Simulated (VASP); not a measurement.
# ZnSe (F-43m) in VASP: single point with HSE06

Aim: the single point of ZnSe with HSE06.

Everything below comes from runs of VASP 6.6.1. Logs are shortened: lines on timing, memory, paths and dates and some standing lists are left out, and cuts for length are marked.

## Step 1: The cell of the first run

Symmetry: F-43m, No. 216, cubic system. The conventional cell has a = 5.668 Å, b = 5.668 Å, c = 5.668 Å, α = 90.00°, β = 90.00°, γ = 90.00°. Se (site symmetry -43m) has 4 Zn at 2.45 Å within 3.2 Å. Zn (site symmetry -43m) has 4 Se at 2.45 Å within 3.2 Å.

## Step 2: Single point, HSE06

Input file POSCAR:

```
ZnSe
1.0
    0.0000000000      2.8338000000      2.8338000000
    2.8338000000      0.0000000000      2.8338000000
    2.8338000000      2.8338000000      0.0000000000
Se Zn
1 1
Direct
    0.7500000000      0.7500000000      0.7500000000
    0.0000000000      0.0000000000      0.0000000000
```

Input file INCAR.step1:

```
PREC     = Accurate       # precision mode
ENCUT    = 520            # plane-wave cutoff, eV
EDIFF    = 1E-5           # SCF threshold, eV
ISMEAR   = 0              # smearing method
SIGMA    = 0.01           # smearing width, eV
LREAL    = False          # projectors in reciprocal space
LASPH    = True           # aspherical terms in the spheres
NELM     = 80             # most SCF steps
ALGO     = Normal         # electronic algorithm
ISIF     = 2              # what is computed and relaxed
LWAVE    = True           # write WAVECAR
GGA      = PE             # functional
NBANDS   = 16             # bands
LUSENCCL = False
```

Input file INCAR.step2:

```
PREC     = Accurate       # precision mode
ENCUT    = 520            # plane-wave cutoff, eV
EDIFF    = 1E-7           # SCF threshold, eV
ISMEAR   = 0              # smearing method
SIGMA    = 0.01           # smearing width, eV
LREAL    = False          # projectors in reciprocal space
LASPH    = True           # aspherical terms in the spheres
NELM     = 80             # most SCF steps
ALGO     = Normal         # electronic algorithm
ISIF     = 2              # what is computed and relaxed
LWAVE    = False          # write WAVECAR
LCHARG   = True           # write CHGCAR
GGA      = PE             # functional
LHFCALC  = True           # exact exchange
HFSCREEN = 0.2079         # screening, 1/A
PRECFOCK = Normal       
LELF     = True           # ELF
LVHAR    = True         
ISTART   = 1            
NBANDS   = 16             # bands
LUSENCCL = False
```

Input file KPOINTS:

```
regular mesh
0
Gamma
  5 5 5
```

Potentials or basis: VASP PAW PBE potentials, release 64 (Se, Zn).

The run is started by

```
cat potpaw_PBE.64/Se/POTCAR potpaw_PBE.64/Zn/POTCAR > POTCAR
cp INCAR.step1 INCAR
mpirun -np 1 vasp_std > vasp.out
cp INCAR.step2 INCAR
mpirun -np 1 vasp_std > vasp.out
```

OUTCAR:

```text
PREC = Accurate
   ENCUT = 520
   EDIFF = 1E-7
   ISMEAR = 0
   LREAL = False
   LASPH = True
   NELM = 80
   ISIF = 2
   GGA = PE
   LHFCALC = True
   HFSCREEN = 0.2079
   PRECFOCK = Normal
   ISTART = 1

 ion  position               nearest neighbor table
   1  0.750  0.750  0.750-   2 2.45   2 2.45   2 2.45   2 2.45
   2  0.000  0.000  0.000-   1 2.45   1 2.45   1 2.45   1 2.45

  LATTYP: Found a face centered cubic cell.
 ALAT       =     5.6676000000

  Lattice vectors:

 A1 = (   0.0000000000,   2.8338000000,   2.8338000000)
 A2 = (   2.8338000000,   0.0000000000,   2.8338000000)
 A3 = (   2.8338000000,   2.8338000000,   0.0000000000)

Analysis of symmetry for initial positions (statically):
=====================================================================
 Subroutine PRICEL returns:
 Original cell was already a primitive cell.

 Routine SETGRP: Setting up the symmetry group for a
 face centered cubic supercell.

 Subroutine GETGRP returns: Found 24 space group operations
 (whereof 24 operations were pure point group operations)
 out of a pool of 48 trial point group operations.

The static configuration has the point symmetry T_d .

Analysis of symmetry for dynamics (positions and initial velocities):
=====================================================================
 Subroutine PRICEL returns:
 Original cell was already a primitive cell.

 Routine SETGRP: Setting up the symmetry group for a
 face centered cubic supercell.

 Subroutine GETGRP returns: Found 24 space group operations
 (whereof 24 operations were pure point group operations)
 out of a pool of 48 trial point group operations.

The dynamic configuration has the point symmetry T_d .

 Subroutine INISYM returns: Found 24 space group operations
 (whereof 24 operations are pure point group operations),
 and found     1 'primitive' translations

----------------------------------------------------------------------------------------

                                     Primitive cell

  volume of cell :      45.5132

  direct lattice vectors                    reciprocal lattice vectors
     0.000000000  2.833800000  2.833800000    -0.176441527  0.176441527  0.176441527
     2.833800000  0.000000000  2.833800000     0.176441527 -0.176441527  0.176441527
     2.833800000  2.833800000  0.000000000     0.176441527  0.176441527 -0.176441527

  length of vectors
     4.007598393  4.007598393  4.007598393     0.305605690  0.305605690  0.305605690

  position of ions in fractional coordinates (direct lattice)
     0.750000000  0.750000000  0.750000000
     0.000000000  0.000000000  0.000000000

  ion indices of the primitive-cell ions
   primitive index   ion index
                 1           1
                 2           2

----------------------------------------------------------------------------------------

 KPOINTS: regular mesh

Automatic generation of k-mesh.
 Grid dimensions read from file:
 generate k-points for:    5    5    5

 Generating k-lattice:

  Cartesian coordinates                     Fractional coordinates (reciprocal lattice)
    -0.035288305  0.035288305  0.035288305     0.200000000  0.000000000  0.000000000
     0.035288305 -0.035288305  0.035288305     0.000000000  0.200000000  0.000000000
     0.035288305  0.035288305 -0.035288305     0.000000000  0.000000000  0.200000000

  Length of vectors
     0.061121138  0.061121138  0.061121138

  Shift w.r.t. Gamma in fractional coordinates (k-lattice)
     0.000000000  0.000000000  0.000000000

 Subroutine IBZKPT returns following result:
 ===========================================

 Found     10 irreducible k-points:

 Following reciprocal coordinates:
            Coordinates               Weight
  0.000000  0.000000  0.000000      1.000000
  0.200000  0.000000  0.000000      8.000000
  0.400000  0.000000  0.000000      8.000000
  0.200000  0.200000  0.000000      6.000000
  0.400000  0.200000  0.000000     24.000000
 -0.400000  0.200000  0.000000     24.000000
 -0.200000  0.200000  0.000000     12.000000
  0.400000  0.400000  0.000000      6.000000
 -0.400000  0.400000  0.000000     12.000000
 -0.400000  0.400000  0.200000     24.000000
   k-points           NKPTS =     10   k-points in BZ     NKDIM =    125   number of bands    NBANDS=     16
   number of dos      NEDOS =    301   number of ions     NIONS =      2
   total plane-waves  NPLWV =  27000
   dimension x,y,z NGX =    30 NGY =   30 NGZ =   30
   dimension x,y,z NGXF=    60 NGYF=   60 NGZF=   60
   ions per type =               1   1
   NGX,Y,Z   is equivalent  to a cutoff of  12.44, 12.44, 12.44 a.u.
   NGXF,Y,Z  is equivalent  to a cutoff of  24.89, 24.89, 24.89 a.u.
 SYSTEM =  unknown system
   PREC   = accura    normal or accurate (medium, high low for compatibility)
   ISTART =      1    job   : 0-new  1-cont  2-samecut
   ICHARG =      0    charge: 1-file 2-atom 10-const
   ISPIN  =      1    spin polarized calculation?
   LNONCOLLINEAR =      F non collinear calculations
   LSORBIT =      F    spin-orbit coupling
   LASPH  =      T    aspherical Exc in radial PAW
   ENCUT  =  520.0 eV  38.22 Ry    6.18 a.u.   7.45  7.45  7.45*2*pi/ulx,y,z
   NELM   =     80;   NELMIN=  2; NELMDL=  0     # of ELM steps
   EDIFF  = 0.1E-06   stopping-criterion for ELM
   LREAL  =      F    real-space projection
   EDIFFG = 0.1E-05   stopping-criterion for IOM
   NSW    =      0    number of steps for IOM
   IBRION =     -1    ionic relax: 0-MD 1-quasi-New 2-CG
   NFREE  =      0    steps in history (QN), initial steepest desc. (CG)
   ISIF   =      2    stress and relaxation
   ISYM   =      3    0-nonsym 1-usesym 2-fastsym
   POTIM  = 0.5000    time-step for ionic-motion
   TEBEG  =    0.0;   TEEND  =   0.0 temperature during run
   PSTRESS=    0.0 pullay stress
   NELECT =      18.0000    total number of electrons
   NUPDOWN=      -1.0000    fix difference up-down
   EMIN   =  10.00;   EMAX   =-10.00  energy-range for DOS
   EFERMI =   0.00;   METHOD = LEGACY
   ISMEAR =     0;   SIGMA  =   0.01  broadening in eV -4-tet -1-fermi 0-gaus
   EFERMI_NEDOS =   21; number of points for ismear=-14 and -15
   IALGO  =     38    algorithm
   IMIX   =      1    mixing-type and parameters
     AMIX     =   0.40;   BMIX     =  1.00
     AMIX_MAG =   1.60;   BMIX_MAG =  1.00
  volume/ion in A,a.u.               =      22.76       153.57
  Fermi-wavevector in a.u.,A,eV,Ry     =   1.201673  2.270834 19.647073  1.444019
  Thomas-Fermi vector in A             =   2.337476
   LORBIT       =      0    0 simple, 1 ext, 2 COOP (PROOUT), +10 PAW based schemes
   GGA     = PE    functional components
   LHFCALC =     T    Hartree Fock is set to
   PRECFOCK=normal    Normal, Fast or Accurate (Low or Medium for compatibility)
   ENCUT4O =  -1.0   cutoff for four orbital integrals eV
   NKREDX  =     1    reduce k-point grid by
   NKREDY  =     1    reduce k-point grid by
   NKREDZ  =     1    reduce k-point grid by
   AEXX    =    0.2500 exact exchange contribution
   HFSCREEN=    0.2079 screening length (either q_TF or 0.3 A-1)
   HFSCREENC=   0.2079 screening length for correlation (either q_TF or 0.3 A-1)
   ENCUTFOCK=  -1.0 apply spherical cutoff to Coloumb kernel
   IVDW    =     0    specifies the selected vdW correction
   LEPSILON=     F    determine dielectric tensor
   LRPA    =     F    only Hartree local field effects (RPA)
 non-spin polarized calculation
 Gauss-broadening in eV      SIGMA  =   0.01
  energy-cutoff  :      520.00
  volume of cell :       45.51
 maximum number of plane-waves:      1244
 NGX is ok and might be reduce to    30
  NGX = 24; NGY = 24; NGZ = 24

 number of electron      18.0000012 magnetization

 Free energy of the ion-electron system (eV)
  ---------------------------------------------------
  ext. energy  EPLUGINS =         0.00000000
  ---------------------------------------------------
  free energy    TOTEN  =        -7.41597188 eV

  energy without entropy =       -7.41597188  energy(sigma->0) =       -7.41597188

 E-fermi :   1.0698     XC(G=0):  -7.7340

 val. band max:        0.9636182297   @ k =   0.0000   0.0000   0.0000
 cond. band min:       3.3742782856   @ k =   0.0000   0.0000   0.0000
 fundamental gap:      2.4106600560
 Fermi energy:         1.0698403737

 k-point     1 :       0.0000    0.0000    0.0000
  band No.  band energies     occupation
      1     -13.4085      2.00000
      2      -7.2154      2.00000
      3      -7.2153      2.00000
      4      -7.2153      2.00000
      5      -6.8861      2.00000
      6      -6.8861      2.00000
[... 8 lines left out ...]
     15      13.6623      0.00000
     16      13.6623      0.00000

 k-point     2 :       0.2000    0.0000    0.0000
  band No.  band energies     occupation
      1     -13.1406      2.00000
      2      -7.1824      2.00000
      3      -7.1824      2.00000
      4      -7.1528      2.00000
      5      -6.8876      2.00000
      6      -6.8876      2.00000
[... 8 lines left out ...]
     15      12.5068      0.00000
     16      13.1646      0.00000

 k-point     3 :       0.4000    0.0000    0.0000
  band No.  band energies     occupation
      1     -12.6436      2.00000
      2      -7.1402      2.00000
      3      -7.1402      2.00000
      4      -6.8763      2.00000
      5      -6.8763      2.00000
      6      -6.8363      2.00000
[... 8 lines left out ...]
     15      14.1739      0.00000
     16      14.1739      0.00000

 k-point     4 :       0.2000    0.2000    0.0000
  band No.  band energies     occupation
      1     -13.0510      2.00000
      2      -7.1819      2.00000
      3      -7.1480      2.00000
      4      -7.1480      2.00000
      5      -6.9051      2.00000
      6      -6.8715      2.00000
[... 8 lines left out ...]
     15      14.2543      0.00000
     16      15.1515      0.00000
[... 58 lines left out ...]
 k-point     8 :       0.4000    0.4000    0.0000
  band No.  band energies     occupation
      1     -12.3869      2.00000
      2      -7.0987      2.00000
      3      -7.0192      2.00000
      4      -7.0192      2.00000
      5      -6.8478      2.00000
      6      -6.7630      2.00000
[... 8 lines left out ...]
     15      15.7921      0.00000
     16      18.0263      0.00000

 k-point     9 :      -0.4000    0.4000    0.0000
  band No.  band energies     occupation
      1     -12.2685      2.00000
      2      -7.0933      2.00000
      3      -7.0174      2.00000
      4      -6.9705      2.00000
      5      -6.8605      2.00000
      6      -6.5918      2.00000
[... 8 lines left out ...]
     15      14.8212      0.00000
     16      17.5015      0.00000

 k-point    10 :      -0.4000    0.4000    0.2000
  band No.  band energies     occupation
      1     -12.3362      2.00000
      2      -7.0852      2.00000
      3      -7.0629      2.00000
      4      -6.9419      2.00000
      5      -6.8774      2.00000
      6      -6.6313      2.00000
[... 8 lines left out ...]
     15      14.8855      0.00000
     16      17.6563      0.00000

------------------------ aborting loop because EDIFF is reached ----------------------------------------

  FORCE on cell =-STRESS in cart. coord.  units (eV):
  Direction    XX          YY          ZZ          XY          YZ          ZX
  --------------------------------------------------------------------------------------
  -------------------------------------------------------------------------------------
  Total        0.3462699      0.3462699      0.3462699      0.0000000     -0.0000000     -0.0000000
  in kB       12.1895528     12.1895528     12.1895528      0.0000000     -0.0000000     -0.0000000
  external PRESSURE =      12.1895528 kB  Pullay stress =       0.0000000 kB

 VOLUME and BASIS-vectors are now :
 -----------------------------------------------------------------------------
  energy-cutoff  :      520.00
  volume of cell :       45.51
      direct lattice vectors                 reciprocal lattice vectors
     0.000000000  2.833800000  2.833800000    -0.176441527  0.176441527  0.176441527
     2.833800000  0.000000000  2.833800000     0.176441527 -0.176441527  0.176441527
     2.833800000  2.833800000  0.000000000     0.176441527  0.176441527 -0.176441527

 POSITION                                       TOTAL-FORCE (eV/Angst)
 -----------------------------------------------------------------------------------
      4.25070      4.25070      4.25070        -0.000000      0.000000     -0.000000
      0.00000      0.00000      0.00000         0.000000     -0.000000      0.000000
 -----------------------------------------------------------------------------------
    total drift:                               -0.000085     -0.000071     -0.000048

  FREE ENERGIE OF THE ION-ELECTRON SYSTEM (eV)
  ---------------------------------------------------
  free  energy   TOTEN  =        -7.4159718785 eV

  energy  without entropy=       -7.4159718785  energy(sigma->0) =       -7.41597188
```

It took 20 min on 1 × NVIDIA H100 80GB with 1 thread of AMD EPYC 7R13 (Zen 3), shared host; peak memory 1.2 GiB.

Results:

- Free energy: -7.4160 eV
- Pressure: 1.2 GPa
- Band gap on the k mesh: 2.41 eV

Caveat: the PAW data sets were made with another functional, which shifts forces and pressure a little.
